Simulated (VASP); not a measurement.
# LiMg (Pm-3m) in VASP: notebook

LiMg is run at these levels: PBEsol; tasks: single point, relaxation of cell and atoms.

All numbers are computed with VASP 6.6.1; they aren't measurements. Logs are shortened: lines on timing, memory, paths and dates and some standing lists are left out, and cuts for length are marked.

## Step 1: The cell of the first run

The structure is cubic, space group Pm-3m (No. 221). The conventional cell has a = 3.415 Å, b = 3.415 Å, c = 3.415 Å, α = 90.00°, β = 90.00°, γ = 90.00°. Within 3.9 Å of Li (site symmetry m-3m) lie 8 Mg at 2.96 Å and 6 Li at 3.42 Å. Within 3.9 Å of Mg (site symmetry m-3m) lie 8 Li at 2.96 Å and 6 Mg at 3.42 Å.

## Step 2: Single point, PBEsol

Input file INCAR:

```
ALGO = Normal
EDIFF = 1E-6
ENCUT = 750
GGA = PS
GGA_COMPAT = False
ISIF = 2
ISMEAR = -1
LASPH = True
LCHARG = True
LELF = True
LREAL = False
LVHAR = True
LWAVE = False
NBANDS = 10
NELM = 120
PREC = Accurate
SIGMA = 0.1
```

Input file KPOINTS:

```
k-points
0
Gamma
  8 8 8
```

Input file POSCAR:

```
LiMg
1.0
    3.4153300000      0.0000000000      0.0000000000
    0.0000000000      3.4153300000      0.0000000000
    0.0000000000      0.0000000000      3.4153300000
Li Mg
1 1
Direct
    0.0000000000      0.0000000000      0.0000000000
    0.5000000000      0.5000000000      0.5000000000
```

Potentials or basis: VASP PAW PBE potentials, release 64 (Li_sv, Mg).

Command:

```console
> cat potpaw_PBE.64/Li_sv/POTCAR potpaw_PBE.64/Mg/POTCAR > POTCAR
> mpirun -np 1 vasp_std > vasp.out
```

OUTCAR:

```text
EDIFF = 1E-6
   ENCUT = 750
   GGA = PS
   ISIF = 2
   ISMEAR = -1
   LASPH = True
   LREAL = False
   NELM = 120
   PREC = Accurate

 ion  position               nearest neighbor table
   1  0.000  0.000  0.000-   2 2.96   2 2.96   2 2.96   2 2.96   2 2.96   2 2.96   2 2.96   2 2.96

   2  0.500  0.500  0.500-   1 2.96   1 2.96   1 2.96   1 2.96   1 2.96   1 2.96   1 2.96   1 2.96

  LATTYP: Found a simple cubic cell.
 ALAT       =     3.4153300000

  Lattice vectors:

 A1 = (   3.4153300000,   0.0000000000,   0.0000000000)
 A2 = (   0.0000000000,   3.4153300000,   0.0000000000)
 A3 = (   0.0000000000,   0.0000000000,   3.4153300000)

Analysis of symmetry for initial positions (statically):
=====================================================================
 Subroutine PRICEL returns:
 Original cell was already a primitive cell.

 Routine SETGRP: Setting up the symmetry group for a
 simple cubic supercell.

 Subroutine GETGRP returns: Found 48 space group operations
 (whereof 48 operations were pure point group operations)
 out of a pool of 48 trial point group operations.

The static configuration has the point symmetry O_h .

Analysis of symmetry for dynamics (positions and initial velocities):
=====================================================================
 Subroutine PRICEL returns:
 Original cell was already a primitive cell.

 Routine SETGRP: Setting up the symmetry group for a
 simple cubic supercell.

 Subroutine GETGRP returns: Found 48 space group operations
 (whereof 48 operations were pure point group operations)
 out of a pool of 48 trial point group operations.

The dynamic configuration has the point symmetry O_h .

 Subroutine INISYM returns: Found 48 space group operations
 (whereof 48 operations are pure point group operations),
 and found     1 'primitive' translations

----------------------------------------------------------------------------------------

                                     Primitive cell

  volume of cell :      39.8380

  direct lattice vectors                    reciprocal lattice vectors
     3.415330000  0.000000000  0.000000000     0.292797475  0.000000000  0.000000000
     0.000000000  3.415330000  0.000000000     0.000000000  0.292797475  0.000000000
     0.000000000  0.000000000  3.415330000     0.000000000  0.000000000  0.292797475

  length of vectors
     3.415330000  3.415330000  3.415330000     0.292797475  0.292797475  0.292797475

  position of ions in fractional coordinates (direct lattice)
     0.000000000  0.000000000  0.000000000
     0.500000000  0.500000000  0.500000000

  ion indices of the primitive-cell ions
   primitive index   ion index
                 1           1
                 2           2

----------------------------------------------------------------------------------------

 KPOINTS: k-points

Automatic generation of k-mesh.
 Grid dimensions read from file:
 generate k-points for:    8    8    8

 Generating k-lattice:

  Cartesian coordinates                     Fractional coordinates (reciprocal lattice)
     0.036599684  0.000000000  0.000000000     0.125000000  0.000000000  0.000000000
     0.000000000  0.036599684  0.000000000     0.000000000  0.125000000  0.000000000
     0.000000000  0.000000000  0.036599684     0.000000000  0.000000000  0.125000000

  Length of vectors
     0.036599684  0.036599684  0.036599684

  Shift w.r.t. Gamma in fractional coordinates (k-lattice)
     0.000000000  0.000000000  0.000000000

 Subroutine IBZKPT returns following result:
 ===========================================

 Found     35 irreducible k-points:

 Following reciprocal coordinates:
            Coordinates               Weight
  0.000000  0.000000  0.000000      1.000000
  0.125000  0.000000  0.000000      6.000000
  0.250000  0.000000  0.000000      6.000000
  0.375000  0.000000  0.000000      6.000000
  0.500000  0.000000  0.000000      3.000000
  0.125000  0.125000  0.000000     12.000000
[... 16 lines left out ...]
  0.375000  0.375000  0.125000     24.000000
  0.500000  0.375000  0.125000     24.000000
 [... further k-points ...]
   k-points           NKPTS =     35   k-points in BZ     NKDIM =     35   number of bands    NBANDS=     10
   number of dos      NEDOS =    301   number of ions     NIONS =      2
   total plane-waves  NPLWV =  32768
   dimension x,y,z NGX =    32 NGY =   32 NGZ =   32
   dimension x,y,z NGXF=    64 NGYF=   64 NGZF=   64
   ions per type =               1   1
   NGX,Y,Z   is equivalent  to a cutoff of  15.58, 15.58, 15.58 a.u.
   NGXF,Y,Z  is equivalent  to a cutoff of  31.15, 31.15, 31.15 a.u.
 SYSTEM =  unknown system
   PREC   = accura    normal or accurate (medium, high low for compatibility)
   ISTART =      0    job   : 0-new  1-cont  2-samecut
   ICHARG =      2    charge: 1-file 2-atom 10-const
   ISPIN  =      1    spin polarized calculation?
   LNONCOLLINEAR =      F non collinear calculations
   LSORBIT =      F    spin-orbit coupling
   LASPH  =      T    aspherical Exc in radial PAW
   ENCUT  =  750.0 eV  55.12 Ry    7.42 a.u.   7.63  7.63  7.63*2*pi/ulx,y,z
   NELM   =    120;   NELMIN=  2; NELMDL= -5     # of ELM steps
   EDIFF  = 0.1E-05   stopping-criterion for ELM
   LREAL  =      F    real-space projection
   EDIFFG = 0.1E-04   stopping-criterion for IOM
   NSW    =      0    number of steps for IOM
   IBRION =     -1    ionic relax: 0-MD 1-quasi-New 2-CG
   NFREE  =      0    steps in history (QN), initial steepest desc. (CG)
   ISIF   =      2    stress and relaxation
   ISYM   =      2    0-nonsym 1-usesym 2-fastsym
   POTIM  = 0.5000    time-step for ionic-motion
   TEBEG  =    0.0;   TEEND  =   0.0 temperature during run
   PSTRESS=    0.0 pullay stress
   NELECT =       5.0000    total number of electrons
   NUPDOWN=      -1.0000    fix difference up-down
   EMIN   =  10.00;   EMAX   =-10.00  energy-range for DOS
   EFERMI =   0.00;   METHOD = LEGACY
   ISMEAR =    -1;   SIGMA  =   0.10  broadening in eV -4-tet -1-fermi 0-gaus
   EFERMI_NEDOS =   21; number of points for ismear=-14 and -15
   IALGO  =     38    algorithm
   IMIX   =      4    mixing-type and parameters
     AMIX     =   0.40;   BMIX     =  1.00
     AMIX_MAG =   1.60;   BMIX_MAG =  1.00
  volume/ion in A,a.u.               =      19.92       134.42
  Fermi-wavevector in a.u.,A,eV,Ry     =   0.819657  1.548927  9.140906  0.671838
  Thomas-Fermi vector in A             =   1.930501
   LORBIT       =      0    0 simple, 1 ext, 2 COOP (PROOUT), +10 PAW based schemes
   GGA     = PS    functional components
   LHFCALC =     F    Hartree Fock is set to
   AEXX    =    0.0000 exact exchange contribution
   IVDW    =     0    specifies the selected vdW correction
   LEPSILON=     F    determine dielectric tensor
   LRPA    =     F    only Hartree local field effects (RPA)
 non-spin polarized calculation
  energy-cutoff  :      750.00
  volume of cell :       39.84
 maximum number of plane-waves:      1877
 NGX is ok and might be reduce to    32
   NGX = 15   NGY = 15   NGZ = 15

 number of electron       5.0000003 magnetization

 Free energy of the ion-electron system (eV)
  ---------------------------------------------------
  ext. energy  EPLUGINS =         0.00000000
  ---------------------------------------------------
  free energy    TOTEN  =        -3.82985609 eV

  energy without entropy =       -3.80214171  energy(sigma->0) =       -3.81599890

 E-fermi :   1.7649     XC(G=0):  -8.1042

 val. band max:        1.6263133771   @ k =   0.3750   0.3750   0.0000
 cond. band min:       1.8161376516   @ k =   0.3750   0.3750   0.1250
 fundamental gap:      0.1898242745
 Fermi energy:         1.7648520226

 k-point     1 :       0.0000    0.0000    0.0000
  band No.  band energies     occupation
      1     -43.6118      2.00000
      2      -3.7646      2.00000
      3       6.9381      0.00000
      4       6.9381      0.00000
      5       6.9381      0.00000
      6       7.7369      0.00000
      7       7.7369      0.00000
      8      13.5183      0.00000
      9      17.8530      0.00000
     10      17.8531      0.00000

 k-point     2 :       0.1250    0.0000    0.0000
  band No.  band energies     occupation
      1     -43.6115      2.00000
      2      -3.5885      2.00000
      3       4.8807      0.00000
      4       7.1178      0.00000
      5       7.1178      0.00000
      6       7.9292      0.00000
      7       9.8362      0.00000
      8      13.7565      0.00000
      9      15.8633      0.00000
     10      15.8633      0.00000

 k-point     3 :       0.2500    0.0000    0.0000
  band No.  band energies     occupation
      1     -43.6108      2.00000
      2      -3.0674      2.00000
      3       2.7194      0.00014
      4       7.6530      0.00000
      5       7.6530      0.00000
      6       8.4984      0.00000
      7      11.6932      0.00000
      8      13.6141      0.00000
      9      13.6141      0.00000
     10      14.5137      0.00000

 k-point     4 :       0.3750    0.0000    0.0000
  band No.  band energies     occupation
      1     -43.6101      2.00000
      2      -2.2396      2.00000
      3       0.8915      1.99968
      4       8.5178      0.00000
      5       8.5178      0.00000
      6       9.3930      0.00000
      7      11.6795      0.00000
      8      11.6795      0.00000
      9      12.4807      0.00000
     10      13.1015      0.00000
[... 222 lines left out ...]
 k-point    22 :       0.5000    0.2500    0.1250
  band No.  band energies     occupation
      1     -43.6086      2.00000
      2      -0.5200      2.00000
      3       0.5015      1.99999
      4       5.7409      0.00000
      5       6.1011      0.00000
      6       8.8966      0.00000
      7       9.1644      0.00000
      8      13.6671      0.00000
      9      14.2321      0.00000
     10      15.0761      0.00000

 k-point    23 :       0.3750    0.3750    0.1250
  band No.  band energies     occupation
      1     -43.6082      2.00000
      2      -0.4519      2.00000
      3       1.8161      0.74905
      4       3.4667      0.00000
      5       5.7260      0.00000
      6       8.6912      0.00000
      7      10.9519      0.00000
      8      11.6978      0.00000
      9      13.7047      0.00000
     10      15.4540      0.00000

 k-point    24 :       0.5000    0.3750    0.1250
  band No.  band energies     occupation
      1     -43.6079      2.00000
      2       0.4469      2.00000
      3       1.0734      1.99802
      4       3.7026      0.00000
      5       4.6780      0.00000
      6       9.7394      0.00000
      7       9.8752      0.00000
      8      12.3652      0.00000
      9      12.7167      0.00000
     10      15.7543      0.00000

 [... further k-points ...]

------------------------ aborting loop because EDIFF is reached ----------------------------------------

  FORCE on cell =-STRESS in cart. coord.  units (eV):
  Direction    XX          YY          ZZ          XY          YZ          ZX
  --------------------------------------------------------------------------------------
  -------------------------------------------------------------------------------------
  Total       -0.0303172     -0.0303172     -0.0303172     -0.0000000      0.0000000     -0.0000000
  in kB       -1.2192746     -1.2192746     -1.2192746     -0.0000000      0.0000000     -0.0000000
  external PRESSURE =      -1.2192746 kB  Pullay stress =       0.0000000 kB

 VOLUME and BASIS-vectors are now :
 -----------------------------------------------------------------------------
  energy-cutoff  :      750.00
  volume of cell :       39.84
      direct lattice vectors                 reciprocal lattice vectors
     3.415330000  0.000000000  0.000000000     0.292797475  0.000000000  0.000000000
     0.000000000  3.415330000  0.000000000     0.000000000  0.292797475  0.000000000
     0.000000000  0.000000000  3.415330000     0.000000000  0.000000000  0.292797475

 POSITION                                       TOTAL-FORCE (eV/Angst)
 -----------------------------------------------------------------------------------
      0.00000      0.00000      0.00000         0.000000      0.000000      0.000000
      1.70766      1.70766      1.70766         0.000000      0.000000      0.000000
 -----------------------------------------------------------------------------------
    total drift:                                0.000000      0.000000      0.000000

  FREE ENERGIE OF THE ION-ELECTRON SYSTEM (eV)
  ---------------------------------------------------
  free  energy   TOTEN  =        -3.8298560925 eV

  energy  without entropy=       -3.8021417062  energy(sigma->0) =       -3.81599890
```

Wall time 11 s (1 thread of Intel Xeon 8481C, shared host); peak memory 0.18 GiB.

Results:

```
Free energy            : -3.8299 eV
Pressure               : -0.1 GPa
Band gap on the k mesh : zero (an odd number of electrons rules out a gap without spin polarisation)
```

Caveat: the PAW data sets were made with another functional, which shifts forces and pressure a little.

## Step 3: Relaxation of cell and atoms, PBEsol

Input file INCAR:

```
  PREC = Accurate
  ENCUT = 750
  EDIFF = 1E-7
  ISMEAR = -1
  SIGMA = 0.1
  LREAL = False
  LASPH = True
  NELM = 120
  ALGO = Normal
  ISIF = 3
  LWAVE = False
  LCHARG = False
  GGA = PS
  IBRION = 2
  NSW = 80
  EDIFFG = -0.02
  GGA_COMPAT = False
  NELMIN = 4
```

Input file KPOINTS:

```
regular mesh
0
Gamma
  8 8 8
```

POSCAR is that of step 2.

Potentials or basis: VASP PAW PBE potentials, release 64 (Li_sv, Mg).

Command:

```console
> cat potpaw_PBE.64/Li_sv/POTCAR potpaw_PBE.64/Mg/POTCAR > POTCAR
> mpirun -np 1 vasp_std > vasp.out
```

Run time: 9.6 s. Hardware: 1 thread of Intel Xeon 8481C, shared host; peak memory 0.18 GiB.

Results (log left out):

| Property | Result |
| --- | --- |
| Free energy | -3.8299 eV |
| Pressure after relaxing | -0.1 GPa |
| Band gap on the k mesh | zero (an odd number of electrons rules out a gap without spin polarisation) |

Final structure:
```cif
data_structure
_symmetry_space_group_name_H-M 'P 1'
_symmetry_Int_Tables_number 1
_cell_length_a 3.4153
_cell_length_b 3.4153
_cell_length_c 3.4153
_cell_angle_alpha 90.000
_cell_angle_beta 90.000
_cell_angle_gamma 90.000
_cell_volume 39.84
loop_
_atom_site_label
_atom_site_type_symbol
_atom_site_fract_x
_atom_site_fract_y
_atom_site_fract_z
_atom_site_occupancy
Li1 Li 0.00000 0.00000 0.00000 1
Mg1 Mg 0.50000 0.50000 0.50000 1
```

Levels at points of the mesh, in eV from the Fermi level:
```csv
k point,band 1,band 2,band 3,band 4,band 5
"(0.00, 0.00, 0.00)",-45.38,-5.53,5.17,5.17,5.17
"(0.50, 0.00, 0.00)",-45.38,-3.28,-1.93,7.56,7.56
"(0.50, 0.50, 0.00)",-45.37,-0.52,-0.52,0.39,2.23
"(0.50, 0.50, 0.50)",-45.37,2.37,2.37,2.37,2.69
```

Caveat: the relaxation stopped at its first step, so nothing moved; the PAW data sets were made with another functional, which shifts forces and pressure a little.

The gap in the log of VASP goes by the Fermi energy; the results here count the filled bands.